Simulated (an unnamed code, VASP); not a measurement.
## Al2O3 (partly crystallised Al2O3 at 2000 K) in two plane-wave programs

Wanted: the spread between two codes on one cell, functional and k mesh. The cell is taken from a series of runs on this material, whose earlier steps may have relaxed, scaled, displaced or heated it; both programs get it as it stands.

Method: plane waves, with VASP 6.6.1 beside it; PBE, in the unnamed code.

### 1. The starting structure

The cell holds 150 atoms: 60 Al and 90 O. Cell: a = 11.325 Å, b = 11.325 Å, c = 11.325 Å, α = 90.0°, β = 90.0°, γ = 90.0°. As first built, before any earlier steps moved the atoms or strained the cell (in the runner's words): 150 atoms (60 Al, 90 O) placed at random at 3 g/cm^3, melted at 5000 K for 10 ps at fixed volume with the Morse and Coulomb pair potential with partial charges (Pedone, Malavasi, Menziani, Cormack and Segre, J. Phys. Chem. B 110, 11780 (2006)). Snapshot at the end of a hold of 10 ps at 2000 K and zero pressure.

### 2. VASP: single point, PBE

A single point takes one fixed geometry, so differences don't come from the geometry; what else differs is listed under the comparison.

Lines of VASP's logs that name or quote its potential files are left out.

INCAR

```
SYSTEM = Al2O3
PREC = Accurate
ENCUT = 520
EDIFF = 1E-06
NELM = 120
ISMEAR = -1
SIGMA = 0.172
LREAL = Auto
ALGO = Normal
GGA = PE
NBANDS = 465
LORBIT = 11
LWAVE = .FALSE.
LCHARG = .FALSE.
ISIF = 2
LASPH = .TRUE.
GGA_COMPAT = .FALSE.
EFERMI = MIDGAP
```

POSCAR

```
Al2O3
1.0
   11.3246800000      0.0000000000      0.0000000000
    0.0000000000     11.3246800000      0.0000000000
    0.0000000000      0.0000000000     11.3246800000
Al O
60 90
Direct
    0.3360300000      0.9504600000      0.7202000000
    0.3004600000      0.9912900000      0.1580400000
    0.2678800000      0.6626900000      0.4082100000
    0.7789800000      0.9352400000      0.7668100000
    0.8055100000      0.9462900000      0.2322400000
    0.2029000000      0.4262900000      0.2184200000
    0.5865900000      0.3031800000      0.6986400000
    0.8414300000      0.1974500000      0.8091900000
    0.3710300000      0.2349600000      0.5786600000
    0.1482100000      0.8047100000      0.2333000000
    0.5080900000      0.7541400000      0.3834500000
    0.9537800000      0.7599300000      0.8556200000
    0.4373100000      0.7769100000      0.6138600000
    0.5701200000      0.0397700000      0.3526700000
    0.0651000000      0.2478000000      0.1746200000
    0.3261400000      0.5843900000      0.9590400000
    0.0620000000      0.7682500000      0.5826500000
    0.7279900000      0.7973000000      0.0010200000
    0.2703800000      0.6254100000      0.6690600000
    0.6947200000      0.4928500000      0.2554000000
    0.4365200000      0.4766400000      0.5229800000
    0.6679000000      0.7690800000      0.6330600000
    0.3228900000      0.2464400000      0.0587400000
    0.7446800000      0.7107300000      0.2519400000
    0.8382300000      0.1936200000      0.5790600000
    0.3446700000      0.3843000000      0.8040700000
    0.1890300000      0.8241000000      0.9447100000
    0.9682100000      0.4668400000      0.3088000000
    0.0792200000      0.2864100000      0.6773800000
    0.4603600000      0.5169400000      0.2668100000
[... 114 atom lines left out ...]
    0.9413000000      0.6794500000      0.5267600000
    0.1198300000      0.6918100000      0.8683400000
    0.3955700000      0.3693600000      0.1992900000
    0.8431000000      0.4616100000      0.5454700000
    0.6892600000      0.6163000000      0.6554100000
    0.0688800000      0.4715300000      0.4398800000
```

KPOINTS

```
Automatic mesh
0
Gamma
1 1 1
0 0 0
```

The projector-augmented-wave data sets are Al and O (PBE family, release 64).

Launch:

```bash
export OMP_NUM_THREADS=3
mpirun -np 1 vasp_gam
```

Numbers of over 12 decimals in the logs are rounded to 6 here.

Output:

```text
[banner, memory and clock lines left out]
running    1 mpi-ranks, on    1 nodes
[...]
Offloading initialized ...    1 GPUs detected
[...]
LDA part: xc-table for (Slater+PW92), standard interpolation
 POSCAR, INCAR and KPOINTS ok, starting setup
[...]
entering main loop
       N       E                     dE             d eps       ncg     rms          rms(c)
DAV:   1     0.607715122417E+04    0.60772E+04   -0.43164E+05   946   0.155E+03
DAV:   2    -0.698272889105E+03   -0.67754E+04   -0.65123E+04  1131   0.370E+02
DAV:   3    -0.119900205408E+04   -0.50073E+03   -0.49677E+03  1092   0.104E+02
DAV:   4    -0.120748886680E+04   -0.84868E+01   -0.84504E+01  1092   0.150E+01
[...]
DAV:  16    -0.104759372514E+04    0.11775E-04   -0.42919E-05  1084   0.216E-02    0.829E-03
DAV:  17    -0.104759372465E+04    0.49698E-06   -0.26499E-05  1108   0.129E-02    0.762E-03
DAV:  18    -0.104759372468E+04   -0.35667E-07   -0.82232E-06  1052   0.537E-03
   1 F= -.10475937E+04 E0= -.10475609E+04  d E =-.656094E-01
```

From OUTCAR (step 2):

```text
  FREE ENERGIE OF THE ION-ELECTRON SYSTEM (eV)
  ---------------------------------------------------
  free  energy   TOTEN  =     -1047.5937246821 eV

  energy  without entropy=    -1047.5281153166  energy(sigma->0) =    -1047.56092000
```

The run ends at a pressure of 13.26 GPa, with forces up to 12 eV/Å.

### 3. The unnamed code: single point, PBE

The unnamed code runs on its default PAW (the set named soft_2) files.

The same cell, functional, mesh and smearing now go to the unnamed code, which takes its cutoff from its data sets.

input.yaml

```yaml
crystal:
  lattice:
    - [11.32468, 0.0, 0.0]
    - [0.0, 11.32468, 0.0]
    - [0.0, 0.0, 11.32468]
  atoms:
    - { symbol: Al, position: [0.33603, 0.95046, 0.7202] }
    - { symbol: Al, position: [0.30046, 0.99129, 0.15804] }
    - { symbol: Al, position: [0.26788, 0.66269, 0.40821] }
    - { symbol: Al, position: [0.77898, 0.93524, 0.76681] }
    - { symbol: Al, position: [0.80551, 0.94629, 0.23224] }
    - { symbol: Al, position: [0.2029, 0.42629, 0.21842] }
    - { symbol: Al, position: [0.58659, 0.30318, 0.69864] }
    - { symbol: Al, position: [0.84143, 0.19745, 0.80919] }
    - { symbol: Al, position: [0.37103, 0.23496, 0.57866] }
    - { symbol: Al, position: [0.14821, 0.80471, 0.2333] }
    - { symbol: Al, position: [0.50809, 0.75414, 0.38345] }
    - { symbol: Al, position: [0.95378, 0.75993, 0.85562] }
    - { symbol: Al, position: [0.43731, 0.77691, 0.61386] }
    - { symbol: Al, position: [0.57012, 0.03977, 0.35267] }
    - { symbol: Al, position: [0.0651, 0.2478, 0.17462] }
    - { symbol: Al, position: [0.32614, 0.58439, 0.95904] }
    - { symbol: Al, position: [0.062, 0.76825, 0.58265] }
    - { symbol: Al, position: [0.72799, 0.7973, 0.00102] }
    - { symbol: Al, position: [0.27038, 0.62541, 0.66906] }
    - { symbol: Al, position: [0.69472, 0.49285, 0.2554] }
    - { symbol: Al, position: [0.43652, 0.47664, 0.52298] }
    - { symbol: Al, position: [0.6679, 0.76908, 0.63306] }
    - { symbol: Al, position: [0.32289, 0.24644, 0.05874] }
    - { symbol: Al, position: [0.74468, 0.71073, 0.25194] }
    - { symbol: Al, position: [0.83823, 0.19362, 0.57906] }
    - { symbol: Al, position: [0.34467, 0.3843, 0.80407] }
    - { symbol: Al, position: [0.18903, 0.8241, 0.94471] }
    - { symbol: Al, position: [0.96821, 0.46684, 0.3088] }
    - { symbol: Al, position: [0.07922, 0.28641, 0.67738] }
    - { symbol: Al, position: [0.46036, 0.51694, 0.26681] }
[... 114 atom lines left out ...]
    - { symbol: O, position: [0.9413, 0.67945, 0.52676] }
    - { symbol: O, position: [0.11983, 0.69181, 0.86834] }
    - { symbol: O, position: [0.39557, 0.36936, 0.19929] }
    - { symbol: O, position: [0.8431, 0.46161, 0.54547] }
    - { symbol: O, position: [0.68926, 0.6163, 0.65541] }
    - { symbol: O, position: [0.06888, 0.47153, 0.43988] }
kpoints:
  mp_grid: { grid: [1, 1, 1] }
hamiltonian:
  xc: pbe
scf:
  occupations: { method: fermi_dirac, width: 0.172 }
output:
  forces: true
```

Launch:

```bash
dft run input.yaml --threads 4 --pin off --max-ram 8192MiB --backend cpu --events-out ev --progress --plain --runs-dir out
```

Output:

```text
band count auto-derived: 523 (N_el = 720.0; filled up to band 360; 510 by the electrons, moments and atoms)
Engine: dft, aarch64-unknown-linux-gnu
Pseudopotentials: kind: paw
Pseudopotential: Al, paw, valence charge 3, recommended cutoff 420 eV (normal), Al.paw
Pseudopotential: O, paw, valence charge 6, recommended cutoff 420 eV (normal), O.paw
Functional definition: PBE
  parameter kappa = 0.804
  parameter beta = 0.066725
  exchange = pbe_x(kappa = kappa, mu = beta*pi^2/3)
  correlation = pbe_c(beta = beta)
Crystal: 150 atoms, lattice volume = 1452.372 Å³
Basis set: ecut = 420 eV, 28425 PW (Γ), exchange–correlation on 160×160×160 points (8 copies of the dense FFT grid, shifted against one another)
Bands: 523, of which v1, the nominal top of the filled ones, is band 360 counted from 1 (359 counted from 0)
Symmetry: 1 space group operations
Space group: P1 (ITA 1), of the structure as read, at distance tolerance 1.1e-4 Å
k-points: 1
Non-local potential: Al, projectors of the file, l = 0: 2, l = 1: 2, l = 2: 1
Non-local potential: O, projectors of the file, l = 0: 2, l = 1: 2, l = 2: 1
PAW form: soft (Blöchl's): semilocal exchange-correlation on the pseudo side does not see the compensation charge
PAW one-centre angular grid: Al, 110 points (default); XC on 64 Gauss nodes
PAW one-centre angular grid: O, 110 points (default); XC on 64 Gauss nodes
Initial density: superposition of atomic densities (neutral atoms: chi_scale 0, normalization atom), corrected by the library's trained network
Initial wavefunctions: pseudopotential atomic-orbital guess
Functional: x = pbe(κ = 0.804, μ = 0.219515), c = pbe(β = 0.066725)
SCF iter   1: F=—  HF=-83470.161137 eV  |F-HF|=—  |Δ(HF+E_count)|=         —  Δρ=3.28e-3  dr2=2.19e-1  ethr=1.77e-3  ⟨swp⟩=5.0  Hψ=2179  notcnv=0  defer=113
preconditioner: auto → Resta (q_TF=auto, 2.427 Å⁻¹)  ε∞=3.7  [insulator: Δε(μ)=1.703 eV  Ē_g=16.056 eV  σ=0.172 eV  W_gap=0.99  n_scr=364 (ndim 8)  ℏωp=26.1 eV  f_vac=0.007  D(μ)=0.20/eV (n_scr^D=0)  ε∞_Penn≈3.7]
SCF iter   2: F=—  HF=-83470.136568 eV  |F-HF|=—  |Δ(HF+E_count)|=   2.46e-2  Δρ=1.72e-3  dr2=7.57e-2  ethr=3.04e-5  ⟨swp⟩=3.0  Hψ=891  notcnv=0  defer=113
SCF iter   3: F=—  HF=-83470.131440 eV  |F-HF|=—  |Δ(HF+E_count)|=   5.13e-3  Δρ=4.78e-4  dr2=5.39e-3  ethr=1.05e-5  ⟨swp⟩=2.0  Hψ=659  notcnv=0  defer=113
SCF iter   4: F=—  HF=-83470.130426 eV  |F-HF|=—  |Δ(HF+E_count)|=   1.01e-3  Δρ=1.48e-4  dr2=6.13e-4  ethr=7.48e-7  ⟨swp⟩=2.0  Hψ=634  notcnv=0  defer=113
SCF iter   5: F=—  HF=-83470.130370 eV  |F-HF|=—  |Δ(HF+E_count)|=   5.61e-5  Δρ=4.13e-5  dr2=4.32e-5  ethr=8.52e-8  ⟨swp⟩=2.0  Hψ=659  notcnv=0  defer=113
SCF iter   6: F=—  HF=-83470.127685 eV  |F-HF|=—  |Δ(HF+E_count)|=   2.68e-3  Δρ=1.71e-5  dr2=4.93e-6  ethr=6.00e-9  ⟨swp⟩=2.0  Hψ=884  notcnv=0  defer=113
SCF iter   7: F=—  HF=-83470.127685 eV  |F-HF|=—  |Δ(HF+E_count)|=   4.66e-7  Δρ=5.63e-6  dr2=4.84e-7  ethr=6.85e-10  ⟨swp⟩=2.0  Hψ=745  notcnv=0  defer=113
SCF iter   8: F=-83470.127685 eV  HF=-83470.127685 eV  |F-HF|=2.32e-8  |Δ(HF+E_count)|=   9.34e-8  Δρ=1.68e-6  dr2=4.18e-8  ethr=1.39e-11  ⟨swp⟩=4.0  Hψ=1508  notcnv=0
SCF 1 converged in 8 iterations: F = -83470.127685 eV  dr2 = 4.18e-8
  greatest PAW one-centre occupation: 0.874 electrons in one spin orbital (limit 2), on the O atom at site 115 (counted from 0), in its partial waves of l = 0
SCF converged after 8 iterations
Free energy (F): -83470.127685 eV
Harris-Foulkes:  -83470.127685 eV  (|F-HF|=2.32e-8)
Internal energy: -83470.062904 eV  (E = F + TS)
E sigma→0 (E₀):  -83470.095294 eV
Entropy (-TS):   -0.064781 eV (-0.432 meV/atom)
Fermi energy:    8.595714 eV
--- Per-component energies (eV) ---
  E_band       = -69.963048
  E_kinetic    = 17685.069782
  E_local      = -34383.781934  (includes V_loc(G=0)·N_el)
  E_nonlocal   = 4919.200905
  E_hartree    = 12813.685340
  E_xc         = -9167.229805
  E_vxc        = -10401.014006  (∫ρ·V_xc dr)
  E_paw        = -42343.723470  (= ΣΔE_a)
  E_vpaw       = -3517.025431  (= ΣTr[D̂ρ^β])
  E_aug_tail   = 0.227307  (compensation charges beyond the density's cutoff)
  E_ewald      = -32993.511029
  E_smearing   = -0.064781  (= −TS)
  E_closure    = 0.000000  (closes the sum)
  Σ components = -83470.127685   (vs F -83470.127685, Δ=0.00e0)
--- Forces (eV/Å), atoms counted from 1 ---
  atom   1  Al    -8.28287607    -0.63164582    -0.11747422
  atom   2  Al    -4.52467174     3.16168346     2.91939536
  atom   3  Al     0.61530525    -2.80561229    -5.58581653
  atom   4  Al     2.66593301     1.76663919     0.52727670
  atom   5  Al     3.39999394     0.53104773     0.02426821
  atom   6  Al     4.24123369    -0.80185432    -2.04335881
  atom   7  Al     0.59306504    -4.73619206    -4.13645258
  atom   8  Al     2.48281885    -0.33453187     3.29948528
  atom   9  Al     0.98196900    -0.66484121     1.81024045
  atom  10  Al     3.28777563     0.65495235     0.29149683
  atom  11  Al    -2.45187197    -0.55668836    -4.76202035
  atom  12  Al     1.65132802    -0.10685201    -0.89361085
  atom  13  Al     1.86891908    -0.14489795     2.17226023
  atom  14  Al     0.74019034     0.89323906    -2.12323352
  atom  15  Al     0.28640270     0.29688546     0.14329739
  atom  16  Al    -0.04094907     1.27399945    -1.48796561
  atom  17  Al    -4.82559727     6.24442031    -0.67256999
  atom  18  Al    -3.06595974    -0.21665272    -1.44949433
  atom  19  Al     4.85655923     0.33950992     1.47732125
  atom  20  Al    -1.54468051     1.09576132     1.29677932
  atom  21  Al     3.04509631     0.97366370     1.16451090
  atom  22  Al     1.32541129    -1.42301665    -2.29415615
  atom  23  Al     2.75050276    -0.53139593    -0.78740490
  atom  24  Al    -2.61110113    -3.21265958     2.04640442
[...]
atom 143  O      0.61139169     0.44141009     0.24610936
  atom 144  O     -1.09928030     1.44060645    -4.51243258
  atom 145  O     -0.14276605    -0.68427581    -0.68757716
  atom 146  O     -1.36853127     0.66675990     0.53910594
  atom 147  O     -0.21175427    -1.36701718     0.87748768
  atom 148  O     -2.23826257    -1.50547119    -1.03521014
  atom 149  O      1.35701279     0.04468056    -1.88222113
  atom 150  O     -6.45317112     1.64636522    -2.70904473
  max |Σ_I F_I| component: 2.46e-4 eV/Å
```

Run time: 20 s. Hardware: 4 threads of Arm Neoverse V1, shared host; peak memory 2.2 GiB.

Reading the cycles: dr2 is the Hartree energy of the density residual (eV), the measure of convergence; HF is the Harris–Foulkes estimate of the energy, which meets the free energy F at convergence.

### 4. Comparison

Known differences besides the potentials themselves: the cutoff is 420 eV in the unnamed code and 520 eV in VASP (PREC = Accurate, projectors in real space). Total energies have different zeros and are not compared.

Compared:

```csv
quantity,unnamed code,VASP,difference
gap on the k mesh (eV),1.445,1.441,+0.004
```

Forces on 8 of the 150 atoms, those with the largest forces and the largest differences (eV/Å; atoms numbered as in POSCAR):

```csv
atom,"unnamed code x, y, z","VASP x, y, z"
Al42,"3.626, 6.767, -6.331","3.609, 6.867, -6.388"
Al44,"-5.373, -3.383, -7.513","-5.433, -3.367, -7.610"
Al55,"9.872, -2.256, 0.436","10.034, -2.252, 0.422"
Al60,"-10.402, 3.297, 4.039","-10.542, 3.310, 4.051"
O68,"-9.996, 3.427, -0.629","-10.164, 3.473, -0.651"
O86,"6.618, 1.321, 6.747","6.714, 1.318, 6.845"
O108,"0.916, -9.642, -1.914","0.937, -9.786, -1.952"
O150,"-6.453, 1.646, -2.709","-6.599, 1.699, -2.790"
```

The forces differ by 37 meV/Å r.m.s., which is 1.5 % of the r.m.s. force of 2.500 eV/Å (both taken over all components). A gap on the mesh is an upper bound, since the band edges may lie between its points.

### 5. What came out

```json
{"r.m.s. force difference (single point, PBE)": "1.5 % of the r.m.s. force"}
```

What this shows: The r.m.s. force difference is 1.5 % of the r.m.s. force (single point, PBE), within the 3 % picked in this series as the mark of a large difference. How closely two codes agree says nothing of how well the functional describes the real material.

[Lines on the potential files, build, host, timing and source positions are cut from VASP's logs without a mark.]

[Logs are printed without paths, hosts, clocks, repeated set-up lines and the standing remarks that a program may print on its own settings, such as how far it seeks lower states.]

[Hosts, paths, dates, database ids (printed as entryN), source tags and the programs' standing remarks are cut or masked in the printed files.]

[VASP runs that did not converge can be left out without a line of their own.]
